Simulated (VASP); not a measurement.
# LaIn2Rh (Cmcm) in VASP: single point with r2SCAN

Aim: the single point of LaIn2Rh with r2SCAN.

Program: VASP 6.6.1. These are calculated values, not measurements. Logs are shortened: lines on timing, memory, paths and dates and some standing lists are left out, and cuts for length are marked.

## (1) The cell of the first run

It takes space group Cmcm (No. 63, orthorhombic). Conventional cell: a = 4.604 Å, b = 10.241 Å, c = 8.043 Å, α = 90.00°, β = 90.00°, γ = 90.00°. Within 3.6 Å of La (site symmetry m2m) lie 3 Rh at 2.65 to 3.38 Å and 10 In at 3.37 to 3.54 Å. In (site symmetry m) has 3 Rh at 2.85 Å and 4 In at 3.16 to 3.22 Å and 5 La at 3.37 to 3.54 Å within 3.8 Å. Within 3.5 Å of Rh (site symmetry m2m) lie 3 La at 2.65 to 3.38 Å and 6 In at 2.85 Å.

## (2) Single point, r2SCAN

File POSCAR:

```
LaIn2Rh
1.0
    2.3017653200     -5.1204860800      0.0000000000
    2.3017653200      5.1204860800      0.0000000000
    0.0000000000      0.0000000000      8.0425557300
La In Rh
2 4 2
Direct
    0.9410847066      0.0589152934      0.2500000000
    0.0589152934      0.9410847066      0.7500000000
    0.6516988899      0.3483011101      0.0496424450
    0.3483011101      0.6516988899      0.5496424450
    0.3483011101      0.6516988899      0.9503575550
    0.6516988899      0.3483011101      0.4503575550
    0.1999730531      0.8000269469      0.2500000000
    0.8000269469      0.1999730531      0.7500000000
```

File INCAR.step1:

```
SYSTEM = LaIn2Rh
PREC = Accurate
ENCUT = 520
ISMEAR = -1
SIGMA = 0.1
LREAL = .False.
LASPH = .True.
NELM = 80
NBANDS = 62
GGA = PE
ALGO = Normal
EDIFF = 1E-4
LWAVE = .True.
LCHARG = .False.
KPAR = 4
```

File INCAR.step2:

```
SYSTEM = LaIn2Rh
PREC = Accurate
ENCUT = 520
EDIFF = 1E-6
ISMEAR = -1
SIGMA = 0.1
LREAL = .False.
LASPH = .True.
NELM = 80
ALGO = Normal
ISIF = 2
LWAVE = .False.
LCHARG = .False.
METAGGA = R2SCAN
LMIXTAU = .True.
NBANDS = 62
ISTART = 1
KPAR = 4
```

File KPOINTS:

```
regular mesh
0
Gamma
  8 8 5
  0 0 0
```

Potentials or basis: VASP PAW PBE potentials, release 64 (La, In_d, Rh_pv).

Started as:

```console
$ cat potpaw_PBE.64/La/POTCAR potpaw_PBE.64/In_d/POTCAR potpaw_PBE.64/Rh_pv/POTCAR > POTCAR
$ cp INCAR.step1 INCAR
$ mpirun -np 4 vasp_std > vasp.out
$ cp INCAR.step2 INCAR
$ mpirun -np 4 vasp_std > vasp.out
```

OUTCAR:

```text
SYSTEM = LaIn2Rh
   PREC = Accurate
   ENCUT = 520
   EDIFF = 1E-6
   ISMEAR = -1
   LREAL = .False.
   LASPH = .True.
   NELM = 80
   ISIF = 2
   METAGGA = R2SCAN
   ISTART = 1

 ion  position               nearest neighbor table
   1  0.941  0.059  0.250-   7 2.65   6 3.37   3 3.37   7 3.38   7 3.38   5 3.47   4 3.47   5 3.47
                             4 3.47   6 3.54   3 3.54   6 3.54   3 3.54
   2  0.059  0.941  0.750-   8 2.65   5 3.37   4 3.37   8 3.38   8 3.38   6 3.47   3 3.47   6 3.47
                             3 3.47   4 3.54   5 3.54   4 3.54   5 3.54
   3  0.652  0.348  0.050-   8 2.85   7 2.85   7 2.85   5 3.16   5 3.16   5 3.21   6 3.22   1 3.37
                             2 3.47   2 3.47   1 3.54   1 3.54
   4  0.348  0.652  0.550-   7 2.85   8 2.85   8 2.85   6 3.16   6 3.16   6 3.21   5 3.22   2 3.37
                             1 3.47   1 3.47   2 3.54   2 3.54
   5  0.348  0.652  0.950-   7 2.85   8 2.85   8 2.85   3 3.16   3 3.16   3 3.21   4 3.22   2 3.37
                             1 3.47   1 3.47   2 3.54   2 3.54
   6  0.652  0.348  0.450-   8 2.85   7 2.85   7 2.85   4 3.16   4 3.16   4 3.21   3 3.22   1 3.37
                             2 3.47   2 3.47   1 3.54   1 3.54
   7  0.200  0.800  0.250-   1 2.65   4 2.85   5 2.85   6 2.85   3 2.85   3 2.85   6 2.85   1 3.38
                             1 3.38
   8  0.800  0.200  0.750-   2 2.65   3 2.85   6 2.85   5 2.85   4 2.85   4 2.85   5 2.85   2 3.38
                             2 3.38

  LATTYP: Found a base centered orthorhombic cell.
 ALAT       =     4.6035306400
 B/A-ratio  =     2.2245908545
 C/A-ratio  =     1.7470407735

  Lattice vectors:

 A1 = (   2.3017653200,  -5.1204860800,   0.0000000000)
 A2 = (   2.3017653200,   5.1204860800,   0.0000000000)
 A3 = (   0.0000000000,   0.0000000000,   8.0425557300)

Analysis of symmetry for initial positions (statically):
=====================================================================
 Subroutine PRICEL returns:
 Original cell was already a primitive cell.

 Routine SETGRP: Setting up the symmetry group for a
 base centered orthorhombic supercell.

 Subroutine GETGRP returns: Found  8 space group operations
 (whereof  4 operations were pure point group operations)
 out of a pool of  8 trial point group operations.

The static configuration has the point symmetry C_2h.
 The point group associated with its full space group is D_2h.

Analysis of symmetry for dynamics (positions and initial velocities):
=====================================================================
 Subroutine PRICEL returns:
 Original cell was already a primitive cell.

 Routine SETGRP: Setting up the symmetry group for a
 base centered orthorhombic supercell.

 Subroutine GETGRP returns: Found  8 space group operations
 (whereof  4 operations were pure point group operations)
 out of a pool of  8 trial point group operations.

The dynamic configuration has the point symmetry C_2h.
 The point group associated with its full space group is D_2h.

 Subroutine INISYM returns: Found  8 space group operations
 (whereof  4 operations are pure point group operations),
 and found     1 'primitive' translations

----------------------------------------------------------------------------------------

                                     Primitive cell

  volume of cell :     189.5817

  direct lattice vectors                    reciprocal lattice vectors
     2.301765320 -5.120486080  0.000000000     0.217224578 -0.097646980  0.000000000
     2.301765320  5.120486080  0.000000000     0.217224578  0.097646980  0.000000000
     0.000000000  0.000000000  8.042555730     0.000000000  0.000000000  0.124338585

  length of vectors
     5.614045002  5.614045002  8.042555730     0.238162654  0.238162654  0.124338585

  position of ions in fractional coordinates (direct lattice)
     0.941084707  0.058915293  0.250000000
     0.058915293  0.941084707  0.750000000
     0.651698890  0.348301110  0.049642445
     0.348301110  0.651698890  0.549642445
     0.348301110  0.651698890  0.950357555
     0.651698890  0.348301110  0.450357555
     0.199973053  0.800026947  0.250000000
     0.800026947  0.199973053  0.750000000

  ion indices of the primitive-cell ions
   primitive index   ion index
                 1           1
                 2           2
                 3           3
                 4           4
                 5           5
                 6           6
                 7           7
                 8           8

----------------------------------------------------------------------------------------

 KPOINTS: regular mesh

Automatic generation of k-mesh.
 Grid dimensions read from file:
 generate k-points for:    8    8    5

 Generating k-lattice:

  Cartesian coordinates                     Fractional coordinates (reciprocal lattice)
     0.027153072 -0.012205872  0.000000000     0.125000000  0.000000000  0.000000000
     0.027153072  0.012205872  0.000000000     0.000000000  0.125000000  0.000000000
     0.000000000  0.000000000  0.024867717     0.000000000  0.000000000  0.200000000

  Length of vectors
     0.029770332  0.029770332  0.024867717

  Shift w.r.t. Gamma in fractional coordinates (k-lattice)
     0.000000000  0.000000000  0.000000000

 Subroutine IBZKPT returns following result:
 ===========================================

 Found     63 irreducible k-points:

 Following reciprocal coordinates:
            Coordinates               Weight
  0.000000  0.000000  0.000000      1.000000
  0.125000  0.000000  0.000000      4.000000
  0.250000  0.000000  0.000000      4.000000
  0.375000 -0.000000  0.000000      4.000000
  0.500000  0.000000  0.000000      2.000000
  0.125000  0.125000  0.000000      2.000000
[... 16 lines left out ...]
  0.125000  0.000000  0.200000      8.000000
  0.250000  0.000000  0.200000      8.000000
 [... further k-points ...]
   k-points           NKPTS =     63   k-points in BZ     NKDIM =     63   number of bands    NBANDS=     62
   number of dos      NEDOS =    301   number of ions     NIONS =      8
   total plane-waves  NPLWV = 105840
   dimension x,y,z NGX =    42 NGY =   42 NGZ =   60
   dimension x,y,z NGXF=    84 NGYF=   84 NGZF=  120
   ions per type =               2   4   2
   NGX,Y,Z   is equivalent  to a cutoff of  12.44, 12.44, 12.40 a.u.
   NGXF,Y,Z  is equivalent  to a cutoff of  24.87, 24.87, 24.80 a.u.
 SYSTEM =  LaIn2Rh
   PREC   = accura    normal or accurate (medium, high low for compatibility)
   ISTART =      1    job   : 0-new  1-cont  2-samecut
   ICHARG =      0    charge: 1-file 2-atom 10-const
   ISPIN  =      1    spin polarized calculation?
   LNONCOLLINEAR =      F non collinear calculations
   LSORBIT =      F    spin-orbit coupling
   LASPH  =      T    aspherical Exc in radial PAW
   ENCUT  =  520.0 eV  38.22 Ry    6.18 a.u.  10.44 10.44 14.95*2*pi/ulx,y,z
   NELM   =     80;   NELMIN=  2; NELMDL=  0     # of ELM steps
   EDIFF  = 0.1E-05   stopping-criterion for ELM
   LREAL  =      F    real-space projection
   EDIFFG = 0.1E-04   stopping-criterion for IOM
   NSW    =      0    number of steps for IOM
   IBRION =     -1    ionic relax: 0-MD 1-quasi-New 2-CG
   NFREE  =      0    steps in history (QN), initial steepest desc. (CG)
   ISIF   =      2    stress and relaxation
   ISYM   =      2    0-nonsym 1-usesym 2-fastsym
   POTIM  = 0.5000    time-step for ionic-motion
   TEBEG  =    0.0;   TEEND  =   0.0 temperature during run
   PSTRESS=    0.0 pullay stress
   NELECT =     104.0000    total number of electrons
   NUPDOWN=      -1.0000    fix difference up-down
   EMIN   =  10.00;   EMAX   =-10.00  energy-range for DOS
   EFERMI =   0.00;   METHOD = LEGACY
   ISMEAR =    -1;   SIGMA  =   0.10  broadening in eV -4-tet -1-fermi 0-gaus
   EFERMI_NEDOS =   21; number of points for ismear=-14 and -15
   IALGO  =     38    algorithm
   IMIX   =      4    mixing-type and parameters
     AMIX     =   0.40;   BMIX     =  1.00
     AMIX_MAG =   1.60;   BMIX_MAG =  1.00
  volume/ion in A,a.u.               =      23.70       159.92
  Fermi-wavevector in a.u.,A,eV,Ry     =   1.340151  2.532519 24.436140  1.796006
  Thomas-Fermi vector in A             =   2.468487
   LORBIT       =      0    0 simple, 1 ext, 2 COOP (PROOUT), +10 PAW based schemes
   METAGGA = R2SCAN    functional components
   LHFCALC =     F    Hartree Fock is set to
   AEXX    =    0.0000 exact exchange contribution
   IVDW    =     0    specifies the selected vdW correction
   LEPSILON=     F    determine dielectric tensor
   LRPA    =     F    only Hartree local field effects (RPA)
 non-spin polarized calculation
  energy-cutoff  :      520.00
  volume of cell :      189.58
 maximum number of plane-waves:      5135
 NGX is ok and might be reduce to    42
   NGX = 21   NGY = 21   NGZ = 29

 number of electron     104.0000023 magnetization

 Free energy of the ion-electron system (eV)
  ---------------------------------------------------
  ext. energy  EPLUGINS =         0.00000000
  ---------------------------------------------------
  free energy    TOTEN  =      -204.28042374 eV

  energy without entropy =     -204.17126623  energy(sigma->0) =     -204.22584498

 E-fermi :   9.1658     XC(G=0): -11.7232

 val. band max:        9.1615410744   @ k =   0.1250   0.0000   0.0000
 cond. band min:       9.1664823235   @ k =   0.3750   0.1250   0.0000
 fundamental gap:      0.0049412491
 Fermi energy:         9.1657917048

 k-point     1 :       0.0000    0.0000    0.0000
  band No.  band energies     occupation
      1     -38.3491      2.00000
      2     -38.3490      2.00000
      3     -38.2498      2.00000
      4     -38.2493      2.00000
      5     -38.1987      2.00000
      6     -38.1987      2.00000
[... 54 lines left out ...]
     61      11.3074      0.00000
     62      11.3667      0.00000

 k-point     2 :       0.1250    0.0000    0.0000
  band No.  band energies     occupation
      1     -38.3491      2.00000
      2     -38.3491      2.00000
      3     -38.2498      2.00000
      4     -38.2493      2.00000
      5     -38.1988      2.00000
      6     -38.1988      2.00000
[... 1429 lines left out ...]
      6     -38.1990      2.00000
[... 54 lines left out ...]
     61      11.4419      0.00000
     62      11.4919      0.00000

 [... further k-points ...]

------------------------ aborting loop because EDIFF is reached ----------------------------------------

  FORCE on cell =-STRESS in cart. coord.  units (eV):
  Direction    XX          YY          ZZ          XY          YZ          ZX
  --------------------------------------------------------------------------------------
  -------------------------------------------------------------------------------------
  Total       -1.6782165     -1.6590568     -1.6281387      0.0000000      0.0000000      0.0000000
  in kB      -14.1828093    -14.0208884    -13.7595961      0.0000000      0.0000000      0.0000000
  external PRESSURE =     -13.9877646 kB  Pullay stress =       0.0000000 kB

 VOLUME and BASIS-vectors are now :
 -----------------------------------------------------------------------------
  energy-cutoff  :      520.00
  volume of cell :      189.58
      direct lattice vectors                 reciprocal lattice vectors
     2.301765320 -5.120486080  0.000000000     0.217224578 -0.097646980  0.000000000
     2.301765320  5.120486080  0.000000000     0.217224578  0.097646980  0.000000000
     0.000000000  0.000000000  8.042555730     0.000000000  0.000000000  0.124338585

 POSITION                                       TOTAL-FORCE (eV/Angst)
 -----------------------------------------------------------------------------------
      2.30177     -4.51714      2.01064         0.000000      0.039628     -0.000000
      2.30177      4.51714      6.03192         0.000000     -0.039628     -0.000000
      2.30177     -1.55354      0.39925         0.000000      0.015685     -0.009422
      2.30177      1.55354      4.42053         0.000000     -0.015685     -0.009422
      2.30177      1.55354      7.64330         0.000000     -0.015685      0.009422
      2.30177     -1.55354      3.62203         0.000000      0.015685      0.009422
      2.30177      3.07257      2.01064         0.000000     -0.054001     -0.000000
      2.30177     -3.07257      6.03192         0.000000      0.054001     -0.000000
 -----------------------------------------------------------------------------------
    total drift:                                0.000000     -0.000000      0.000000

  FREE ENERGIE OF THE ION-ELECTRON SYSTEM (eV)
  ---------------------------------------------------
  free  energy   TOTEN  =      -204.2804237375 eV

  energy  without entropy=     -204.1712662314  energy(sigma->0) =     -204.22584498
```

Run time: 19 min. Hardware: 4 MPI ranks of Intel Xeon Platinum 8259CL at 2.50GHz (Skylake/Cascade Lake), shared host; peak memory 0.82 GiB.

Results:

```
Free energy            : -204.2804 eV
Pressure               : -1.4 GPa
Largest force          : 0.054 eV/Å
Band gap on the k mesh : zero (bands 52 and 53 overlap by 1.10 eV)
```

Forces in eV/Å, atoms in the order of the input:
```
La   0.000  0.040  0.000
La   0.000 -0.040  0.000
In   0.000  0.016 -0.009
In   0.000 -0.016 -0.009
In   0.000 -0.016  0.009
In   0.000  0.016  0.009
Rh   0.000 -0.054  0.000
Rh   0.000  0.054  0.000
```

Caveat: the PAW data sets were made with another functional, which shifts forces and pressure a little; spin-orbit coupling is left out, which moves the levels of the heavy elements.
